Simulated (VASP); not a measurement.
# MgAu (Pm-3m) in VASP: single point with PBEsol

Aim: the single point of MgAu with PBEsol.

All numbers are computed with VASP 6.6.1; they aren't measurements. Logs are shortened: lines on timing, memory, paths and dates and some standing lists are left out, and cuts for length are marked.

## 1. The cell of the first run

It takes space group Pm-3m (No. 221, cubic). The conventional cell has a = 3.259 Å, b = 3.259 Å, c = 3.259 Å, α = 90.00°, β = 90.00°, γ = 90.00°. Mg (site symmetry m-3m) has 8 Au at 2.82 Å and 6 Mg at 3.26 Å within 3.7 Å. Within 3.7 Å of Au (site symmetry m-3m) lie 8 Mg at 2.82 Å and 6 Au at 3.26 Å.

## 2. Single point, PBEsol

INCAR reads:

```
SYSTEM = MgAu
PREC = Accurate
ENCUT = 520
EDIFF = 1E-6
ISMEAR = -1
SIGMA = 0.1
LREAL = .FALSE.
LASPH = .TRUE.
NELM = 80
ALGO = Normal
ISIF = 2
LWAVE = .FALSE.
LCHARG = .FALSE.
GGA = PS
NBANDS = 14
```

KPOINTS reads:

```
regular mesh
0
G
  8 8 8
  0 0 0
```

POSCAR reads:

```
MgAu
1.0
    3.2590000000      0.0000000000      0.0000000000
    0.0000000000      3.2590000000      0.0000000000
    0.0000000000      0.0000000000      3.2590000000
Mg Au
1 1
Direct
    0.5000000000      0.5000000000      0.5000000000
    0.0000000000      0.0000000000      0.0000000000
```

Potentials or basis: VASP PAW PBE potentials, release 64 (Mg, Au).

The run is started by

```sh
> cat potpaw_PBE.64/Mg/POTCAR potpaw_PBE.64/Au/POTCAR > POTCAR
> mpirun -np 1 vasp_std > vasp.out
```

OUTCAR:

```text
SYSTEM = MgAu
   PREC = Accurate
   ENCUT = 520
   EDIFF = 1E-6
   ISMEAR = -1
   LREAL = .FALSE.
   LASPH = .TRUE.
   NELM = 80
   ISIF = 2
   GGA = PS

 ion  position               nearest neighbor table
   1  0.500  0.500  0.500-   2 2.82   2 2.82   2 2.82   2 2.82   2 2.82   2 2.82   2 2.82   2 2.82

   2  0.000  0.000  0.000-   1 2.82   1 2.82   1 2.82   1 2.82   1 2.82   1 2.82   1 2.82   1 2.82

  LATTYP: Found a simple cubic cell.
 ALAT       =     3.2590000000

  Lattice vectors:

 A1 = (   3.2590000000,   0.0000000000,   0.0000000000)
 A2 = (   0.0000000000,   3.2590000000,   0.0000000000)
 A3 = (   0.0000000000,   0.0000000000,   3.2590000000)

Analysis of symmetry for initial positions (statically):
=====================================================================
 Subroutine PRICEL returns:
 Original cell was already a primitive cell.

 Routine SETGRP: Setting up the symmetry group for a
 simple cubic supercell.

 Subroutine GETGRP returns: Found 48 space group operations
 (whereof 48 operations were pure point group operations)
 out of a pool of 48 trial point group operations.

The static configuration has the point symmetry O_h .

Analysis of symmetry for dynamics (positions and initial velocities):
=====================================================================
 Subroutine PRICEL returns:
 Original cell was already a primitive cell.

 Routine SETGRP: Setting up the symmetry group for a
 simple cubic supercell.

 Subroutine GETGRP returns: Found 48 space group operations
 (whereof 48 operations were pure point group operations)
 out of a pool of 48 trial point group operations.

The dynamic configuration has the point symmetry O_h .

 Subroutine INISYM returns: Found 48 space group operations
 (whereof 48 operations are pure point group operations),
 and found     1 'primitive' translations

----------------------------------------------------------------------------------------

                                     Primitive cell

  volume of cell :      34.6141

  direct lattice vectors                    reciprocal lattice vectors
     3.259000000  0.000000000  0.000000000     0.306842590  0.000000000  0.000000000
     0.000000000  3.259000000  0.000000000     0.000000000  0.306842590  0.000000000
     0.000000000  0.000000000  3.259000000     0.000000000  0.000000000  0.306842590

[... 89 lines left out ...]
   ISIF   =      2    stress and relaxation
   ISYM   =      2    0-nonsym 1-usesym 2-fastsym
   POTIM  = 0.5000    time-step for ionic-motion
   TEBEG  =    0.0;   TEEND  =   0.0 temperature during run
   PSTRESS=    0.0 pullay stress
   NELECT =      13.0000    total number of electrons
   NUPDOWN=      -1.0000    fix difference up-down
   EMIN   =  10.00;   EMAX   =-10.00  energy-range for DOS
   EFERMI =   0.00;   METHOD = LEGACY
   ISMEAR =    -1;   SIGMA  =   0.10  broadening in eV -4-tet -1-fermi 0-gaus
   EFERMI_NEDOS =   21; number of points for ismear=-14 and -15
   IALGO  =     38    algorithm
   IMIX   =      4    mixing-type and parameters
     AMIX     =   0.40;   BMIX     =  1.00
     AMIX_MAG =   1.60;   BMIX_MAG =  1.00
  volume/ion in A,a.u.               =      17.31       116.79
  Fermi-wavevector in a.u.,A,eV,Ry     =   1.181150  2.232049 18.981685  1.395114
  Thomas-Fermi vector in A             =   2.317429
   LORBIT       =      0    0 simple, 1 ext, 2 COOP (PROOUT), +10 PAW based schemes
   GGA     = PS    functional components
   LHFCALC =     F    Hartree Fock is set to
   AEXX    =    0.0000 exact exchange contribution
   IVDW    =     0    specifies the selected vdW correction
   LEPSILON=     F    determine dielectric tensor
   LRPA    =     F    only Hartree local field effects (RPA)
 non-spin polarized calculation
  energy-cutoff  :      520.00
  volume of cell :       34.61
 maximum number of plane-waves:       952
   NGX = 13   NGY = 13   NGZ = 13

 number of electron      12.9999996 magnetization

 Free energy of the ion-electron system (eV)
  ---------------------------------------------------
  ext. energy  EPLUGINS =         0.00000000
  ---------------------------------------------------
  free energy    TOTEN  =        -6.86048978 eV

  energy without entropy =       -6.83488127  energy(sigma->0) =       -6.84768553

 E-fermi :   6.5913     XC(G=0): -11.1209

 val. band max:        6.5562638472   @ k =   0.3750   0.2500   0.1250
 cond. band min:       6.8824005291   @ k =   0.3750   0.3750   0.1250
 fundamental gap:      0.3261366819
 Fermi energy:         6.5912792154

 k-point     1 :       0.0000    0.0000    0.0000
  band No.  band energies     occupation
      1      -2.4154      2.00000
      2       0.9398      2.00000
      3       0.9398      2.00000
      4       2.7160      2.00000
      5       2.7160      2.00000
      6       2.7160      2.00000
      7      12.1529      0.00000
      8      12.1529      0.00000
      9      12.1529      0.00000
     10      15.6647      0.00000
     11      15.6647      0.00000
     12      16.9638      0.00000
     13      24.2071      0.00000
     14      24.2071      0.00000
[... 377 lines left out ...]
      1       0.5573      2.00000
      2       1.2580      2.00000
      3       1.8293      2.00000
      4       1.9627      2.00000
      5       2.9437      2.00000
      6       4.6978      2.00000
      7       5.4287      1.99998
      8       8.3364      0.00000
      9      11.4398      0.00000
     10      16.1295      0.00000
     11      16.3210      0.00000
     12      18.4471      0.00000
     13      19.8657      0.00000
     14      22.3057      0.00000

 [... further k-points ...]

------------------------ aborting loop because EDIFF is reached ----------------------------------------

  FORCE on cell =-STRESS in cart. coord.  units (eV):
  Direction    XX          YY          ZZ          XY          YZ          ZX
  --------------------------------------------------------------------------------------
  -------------------------------------------------------------------------------------
  Total        0.0114202      0.0114202      0.0114202      0.0000000      0.0000000     -0.0000000
  in kB        0.5286029      0.5286029      0.5286029      0.0000000      0.0000000     -0.0000000
  external PRESSURE =       0.5286029 kB  Pullay stress =       0.0000000 kB

 VOLUME and BASIS-vectors are now :
 -----------------------------------------------------------------------------
  energy-cutoff  :      520.00
  volume of cell :       34.61
      direct lattice vectors                 reciprocal lattice vectors
     3.259000000  0.000000000  0.000000000     0.306842590  0.000000000  0.000000000
     0.000000000  3.259000000  0.000000000     0.000000000  0.306842590  0.000000000
     0.000000000  0.000000000  3.259000000     0.000000000  0.000000000  0.306842590

 POSITION                                       TOTAL-FORCE (eV/Angst)
 -----------------------------------------------------------------------------------
      1.62950      1.62950      1.62950         0.000000      0.000000      0.000000
      0.00000      0.00000      0.00000         0.000000      0.000000      0.000000
 -----------------------------------------------------------------------------------
    total drift:                                0.000000      0.000000      0.000000

  FREE ENERGIE OF THE ION-ELECTRON SYSTEM (eV)
  ---------------------------------------------------
  free  energy   TOTEN  =        -6.8604897828 eV

  energy  without entropy=       -6.8348812750  energy(sigma->0) =       -6.84768553
```

Run time: 17 s. Hardware: 1 thread of Intel Xeon 8259CL, shared host; peak memory 0.15 GiB.

Results:

- Free energy: -6.8605 eV
- Pressure: 0.1 GPa
- Band gap on the k mesh: zero (an odd number of electrons rules out a gap without spin polarisation)

Caveat: the PAW data sets were made with another functional, which shifts forces and pressure a little; spin-orbit coupling is left out, which moves the levels of the heavy elements.
